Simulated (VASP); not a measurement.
# Vibrations of LaAlGe at several levels of theory, part 3 of 3

Aim: the vibrations of LaAlGe at the zone centre, at several levels of theory. The starting structure is a measured crystal structure from the Crystallography Open Database.

VASP 6.6.1.

Results so far: LDA A1 (2) 363.1 cm⁻¹; LDA at the measured cell A1 (2) 339.1 cm⁻¹.

**4. Modes with PBEsol**

Level of this step: PBEsol; plane waves and PAW (La, Ge_d, Al) (VASP).

PBEsol restores the gradient expansion of exchange and is tuned for the cells of solids. The cell comes from a relaxation at this level, not shown (136.62 Å³).

Contents of INCAR:

```
SYSTEM = LaAlGe
PREC = Accurate
ENCUT = 450
EDIFF = 1E-08
NELM = 100
ISMEAR = 1
SIGMA = 0.15
LREAL = .FALSE.
ALGO = Normal
GGA = PS
NBANDS = 34
LASPH = .TRUE.
LORBIT = 11
LWAVE = .FALSE.
LCHARG = .FALSE.
KPAR = 8
IBRION = 6
NFREE = 2
POTIM = 0.015
NSW = 1
ISIF = 2
```

Contents of POSCAR:

```
LaAlGe
1.0
    0.0000000000     -4.3050711734      0.0000000000
   -4.3050711734      0.0000000000      0.0000000000
    2.1525355867     -2.1525355867     -7.3713445908
La Ge Al
2 2 2
Direct
    0.4991000533      0.0008999467      0.0017998933
    0.7491000533      0.2508999467      0.5017998933
    0.9163203319      0.5836796681      0.1673593363
    0.1663203319      0.8336796681      0.6673593363
    0.0828796148      0.4171203852      0.8342407704
    0.3328796148      0.6671203852      0.3342407704
```

Contents of KPOINTS:

```
Automatic mesh
0
Gamma
8 8 8
0 0 0
```

The projector-augmented-wave data sets are La, Ge_d and Al (PBE family, release 64).

Run with:

```console
$ mpirun -np 8 vasp_std
```

Log:

```text
[banner, memory and clock lines left out]
running    8 mpi-ranks, on    1 nodes
[...]
[... a notice as in an earlier step ...]

|                                                                             |
|               ----> ADVICE to this user running VASP <----                  |
|                                                                             |
|     You enforced a specific xc type in the INCAR file but a different       |
|     [... a line on the potential file left out ...]
|     I HOPE YOU KNOW WHAT YOU ARE DOING!                                     |
|                                                                             |

 LDA part: xc-table for (Slater+PW92), standard interpolation
 POSCAR, INCAR and KPOINTS ok, starting setup
[...]
entering main loop
       N       E                     dE             d eps       ncg     rms          rms(c)
DAV:   1     0.595620724485E+03    0.59562E+03   -0.21543E+04  4092   0.282E+03
DAV:   2     0.103458716672E+03   -0.49216E+03   -0.47535E+03  5268   0.594E+02
[...]
1 F= -.33183891E+02 E0= -.33184311E+02  d E =0.125845E-02
[... from here on, the cycles between the ionic steps are left out ...]
   2 F= -.33183129E+02 E0= -.33183550E+02  d E =0.126489E-02
   3 F= -.33183129E+02 E0= -.33183550E+02  d E =0.126488E-02
   4 F= -.33183205E+02 E0= -.33183627E+02  d E =0.126567E-02
   5 F= -.33183205E+02 E0= -.33183627E+02  d E =0.126567E-02
   6 F= -.33183207E+02 E0= -.33183600E+02  d E =0.117989E-02
   7 F= -.33183210E+02 E0= -.33183644E+02  d E =0.130286E-02
   8 F= -.33183638E+02 E0= -.33184057E+02  d E =0.125769E-02
   9 F= -.33183645E+02 E0= -.33184065E+02  d E =0.125769E-02
  10 F= -.33182821E+02 E0= -.33183245E+02  d E =0.127218E-02
  11 F= -.33182815E+02 E0= -.33183239E+02  d E =0.127218E-02
  12 F= -.33182705E+02 E0= -.33183152E+02  d E =0.134206E-02
  13 F= -.33182706E+02 E0= -.33183104E+02  d E =0.119253E-02
  14 F= -.33182823E+02 E0= -.33183246E+02  d E =0.127079E-02
  15 F= -.33182823E+02 E0= -.33183247E+02  d E =0.127079E-02
  16 F= -.33183693E+02 E0= -.33184114E+02  d E =0.126316E-02
  17 F= -.33183693E+02 E0= -.33184114E+02  d E =0.126316E-02
  18 F= -.33182704E+02 E0= -.33183121E+02  d E =0.125158E-02
  19 F= -.33182678E+02 E0= -.33183105E+02  d E =0.128178E-02
 Finite differences progress:
  Degree of freedom:   9/  9
  Displacement:        2/  2
  Total:              18/ 18
```

The job ended after 20 min (8 MPI ranks of Intel Xeon Platinum 8259CL at 2.50GHz (Skylake/Cascade Lake), shared host; peak memory 7.6 GiB).

Parts of OUTCAR (step 4):

```text
  Total       -0.0951861      0.0176799      0.0905576      0.0000000      0.0000000      0.0000000
  in kB       -1.1162892      0.2073405      1.0620093      0.0000000      0.0000000      0.0000000
  external PRESSURE =       0.0510202 kB  Pullay stress =       0.0000000 kB

 POSITION                                       TOTAL-FORCE (eV/Angst)
 -----------------------------------------------------------------------------------
     -0.00000     -2.15254     -0.01327        -0.000000      0.000000     -0.008704
     -0.00000     -4.30507     -3.69894        -0.000000      0.000000     -0.030398
     -2.15254     -4.30507     -1.23366         0.000000     -0.000000     -0.082842
     -2.15254     -2.15254     -4.91934        -0.000000      0.000000     -0.032793
      0.00000     -2.15254     -6.16448        -0.000000      0.000000      0.162092
     -2.15254     -2.15254     -2.46380        -0.000000      0.000000     -0.007354
 -----------------------------------------------------------------------------------
    total drift:                                0.000139     -0.000137      0.001368

  FREE ENERGIE OF THE ION-ELECTRON SYSTEM (eV)
  ---------------------------------------------------
  free  energy   TOTEN  =       -33.1826777669 eV

  energy  without entropy=      -33.1839595517  energy(sigma->0) =      -33.18310503

[... 1 part as in an earlier step ...]

[... 2 further parts left out ...]
[key lines of the parts left out:]
E-fermi :   7.9144
```

With PBEsol the modes are at the top A1 (2) 357.6, E (5) 345.1 cm⁻¹, at the bottom E (2) 112.0, E (1) 74.0 cm⁻¹, with 6 more of the listed ones between; the largest shift is -5.5 cm⁻¹, in A1 (2), from LDA.

**5. Modes with PBE**

PBE, the usual starting point, adds the gradient of the density. The cell comes from a relaxation at this level, not shown (141.65 Å³).

INCAR, as its differences from that of step 4:

```diff
@@ -9,3 +9,3 @@
 ALGO = Normal
-GGA = PS
+GGA = PE
 NBANDS = 34
```

Contents of POSCAR:

```
LaAlGe
1.0
    0.0000000000     -4.3670012225      0.0000000000
   -4.3670012225      0.0000000000      0.0000000000
    2.1835006113     -2.1835006113     -7.4276489239
La Ge Al
2 2 2
Direct
    0.4993312862      0.0006687138      0.0013374276
    0.7493312862      0.2506687138      0.5013374276
    0.9160881945      0.5839118055      0.1678236109
    0.1660881945      0.8339118055      0.6678236109
    0.0828805193      0.4171194807      0.8342389615
    0.3328805193      0.6671194807      0.3342389615
```

KPOINTS is that of step 4.

Run with:

```console
$ mpirun -np 8 vasp_std
```

Log:

```text
[banner, memory and clock lines left out]
running    8 mpi-ranks, on    1 nodes
[...]
[... a notice as in an earlier step ...]

 LDA part: xc-table for (Slater+PW92), standard interpolation
 POSCAR, INCAR and KPOINTS ok, starting setup
[...]
entering main loop
       N       E                     dE             d eps       ncg     rms          rms(c)
DAV:   1     0.594203909251E+03    0.59420E+03   -0.21577E+04  4118   0.277E+03
DAV:   2     0.105750092756E+03   -0.48845E+03   -0.47273E+03  5260   0.588E+02
DAV:   3    -0.204650064268E+02   -0.12622E+03   -0.12459E+03  6348   0.251E+02
DAV:   4    -0.296802695189E+02   -0.92153E+01   -0.89241E+01  6940   0.718E+01
[...]
DAV:  13    -0.305976856077E+02   -0.31069E-06   -0.17907E-06  7528   0.102E-02    0.897E-04
DAV:  14    -0.305976855672E+02    0.40502E-07   -0.20353E-07  7448   0.326E-03    0.331E-04
DAV:  15    -0.305976855672E+02    0.30923E-10   -0.25425E-08  4720   0.123E-03
   1 F= -.30597686E+02 E0= -.30597810E+02  d E =0.373100E-03
[... from here on, the cycles between the ionic steps are left out ...]
   2 F= -.30597000E+02 E0= -.30597127E+02  d E =0.379910E-03
   3 F= -.30597001E+02 E0= -.30597127E+02  d E =0.379912E-03
   4 F= -.30597072E+02 E0= -.30597200E+02  d E =0.383061E-03
   5 F= -.30597072E+02 E0= -.30597200E+02  d E =0.383058E-03
   6 F= -.30597076E+02 E0= -.30597154E+02  d E =0.235967E-03
   7 F= -.30597068E+02 E0= -.30597229E+02  d E =0.481453E-03
   8 F= -.30597462E+02 E0= -.30597587E+02  d E =0.373387E-03
   9 F= -.30597455E+02 E0= -.30597580E+02  d E =0.373403E-03
  10 F= -.30596717E+02 E0= -.30596847E+02  d E =0.391202E-03
  11 F= -.30596724E+02 E0= -.30596855E+02  d E =0.391202E-03
  12 F= -.30596599E+02 E0= -.30596773E+02  d E =0.520881E-03
  13 F= -.30596599E+02 E0= -.30596690E+02  d E =0.271795E-03
  14 F= -.30596716E+02 E0= -.30596846E+02  d E =0.388874E-03
  15 F= -.30596716E+02 E0= -.30596846E+02  d E =0.388863E-03
  16 F= -.30597517E+02 E0= -.30597644E+02  d E =0.381297E-03
  17 F= -.30597517E+02 E0= -.30597644E+02  d E =0.381298E-03
  18 F= -.30596577E+02 E0= -.30596705E+02  d E =0.384562E-03
  19 F= -.30596586E+02 E0= -.30596715E+02  d E =0.389460E-03
 Finite differences progress:
  Degree of freedom:   9/  9
  Displacement:        2/  2
  Total:              18/ 18
```

Elapsed: 20 min, on 8 MPI ranks; peak memory 7.7 GiB; 2.6 h of CPU time.

Parts of OUTCAR (step 5):

```text
  Total       -0.0780754      0.0332971      0.0906143      0.0000000      0.0000000     -0.0000000
  in kB       -0.8830941      0.3766166      1.0249189      0.0000000      0.0000000     -0.0000000
  external PRESSURE =       0.1728138 kB  Pullay stress =       0.0000000 kB

 POSITION                                       TOTAL-FORCE (eV/Angst)
 -----------------------------------------------------------------------------------
      0.00000     -2.18350     -0.00993         0.000000     -0.000000     -0.007364
      0.00000     -4.36700     -3.72376         0.000000     -0.000000     -0.027507
     -2.18350     -4.36700     -1.24653         0.000000     -0.000000     -0.077818
     -2.18350     -2.18350     -4.96036         0.000000     -0.000000     -0.028977
      0.00000     -2.18350     -6.21143        -0.000000      0.000000      0.148711
     -2.18350     -2.18350     -2.48261         0.000000     -0.000000     -0.007045
 -----------------------------------------------------------------------------------
    total drift:                                0.000121     -0.000120     -0.000320

  FREE ENERGIE OF THE ION-ELECTRON SYSTEM (eV)
  ---------------------------------------------------
  free  energy   TOTEN  =       -30.5965855232 eV

  energy  without entropy=      -30.5969749832  energy(sigma->0) =      -30.59671534

[... 1 part as in an earlier step ...]

[... 2 further parts left out ...]
[key lines of the parts left out:]
E-fermi :   7.6812
```

With PBE the modes are at the top A1 (2) 343.4, B1 (3) 329.4 cm⁻¹, at the bottom E (2) 105.3, E (1) 66.4 cm⁻¹, with 6 more of the listed ones between; the largest shift is -21.5 cm⁻¹, in E (5), from LDA.

**6. The runs compared**

```
                     run  A1 (2)  E (5)  B1 (3)  B1 (2)  E (3)  B1 (1)  E (2)  E (1)  core minutes
                     LDA   363.1  350.2   348.0   194.6  127.4   117.9  114.2   73.2         145.0
LDA at the measured cell   339.1  325.1   324.9   180.4  119.2   107.1  104.7   65.5         151.0
                  PBEsol   357.6  345.1   342.8   191.0  125.9   115.5  112.0   74.0         162.0
                     PBE   343.4  328.7   329.4   181.8  118.7   108.3  105.3   66.4         161.0
```

Modes are in cm⁻¹, degenerate ones as one, matched between runs by symmetry and order. A number in brackets counts the listed modes of one symmetry from the lowest. The symmetry labels come from an automatic analysis and can be wrong where levels nearly coincide. Between the highest four and the lowest four, 2 more are left out. Core minutes are wall time times ranks of the run shown, on a shared host.

**7. What came out**

```json
{"A1 (2), LDA": "363.1 cm⁻¹", "E (1), LDA": "73.2 cm⁻¹", "A1 (2), LDA at the measured cell": "339.1 cm⁻¹", "E (1), LDA at the measured cell": "65.5 cm⁻¹", "A1 (2), PBEsol": "357.6 cm⁻¹", "E (1), PBEsol": "74.0 cm⁻¹", "A1 (2), PBE": "343.4 cm⁻¹", "E (1), PBE": "66.4 cm⁻¹"}
```

In words: Among the runs matched mode by mode, on the cells relaxed at each level, the A1 (2) mode of LaAlGe, the highest of the listed ones in the run with LDA, lies between 343 cm⁻¹ (PBE) and 363 cm⁻¹ (LDA). Among the runs matched mode by mode, on the cells relaxed at each level, the E (1) mode of LaAlGe, the lowest of the listed ones in the run with LDA, lies between 66.4 cm⁻¹ (PBE) and 74.0 cm⁻¹ (PBEsol). Taking the measured cell, +4.5 % in volume, instead of the one relaxed with LDA moves E (5) by -25.1 cm⁻¹. These runs have no gap, or one under 0.08 eV; such runs hang more on mesh and smearing, and if the crystal is a semiconductor, they miss the splitting by its long-range field. The frequencies are harmonic. Further runs on this material are not shown.

[Lines on the potential files, build, host, timing and source positions are cut from VASP's logs without a mark.]

[Logs are printed without paths, hosts, clocks, repeated set-up lines and the standing remarks that a program may print on its own settings, such as how far it seeks lower states.]

[Hosts, paths, dates, database ids (printed as entryN), source tags and the programs' standing remarks are cut or masked in the printed files.]
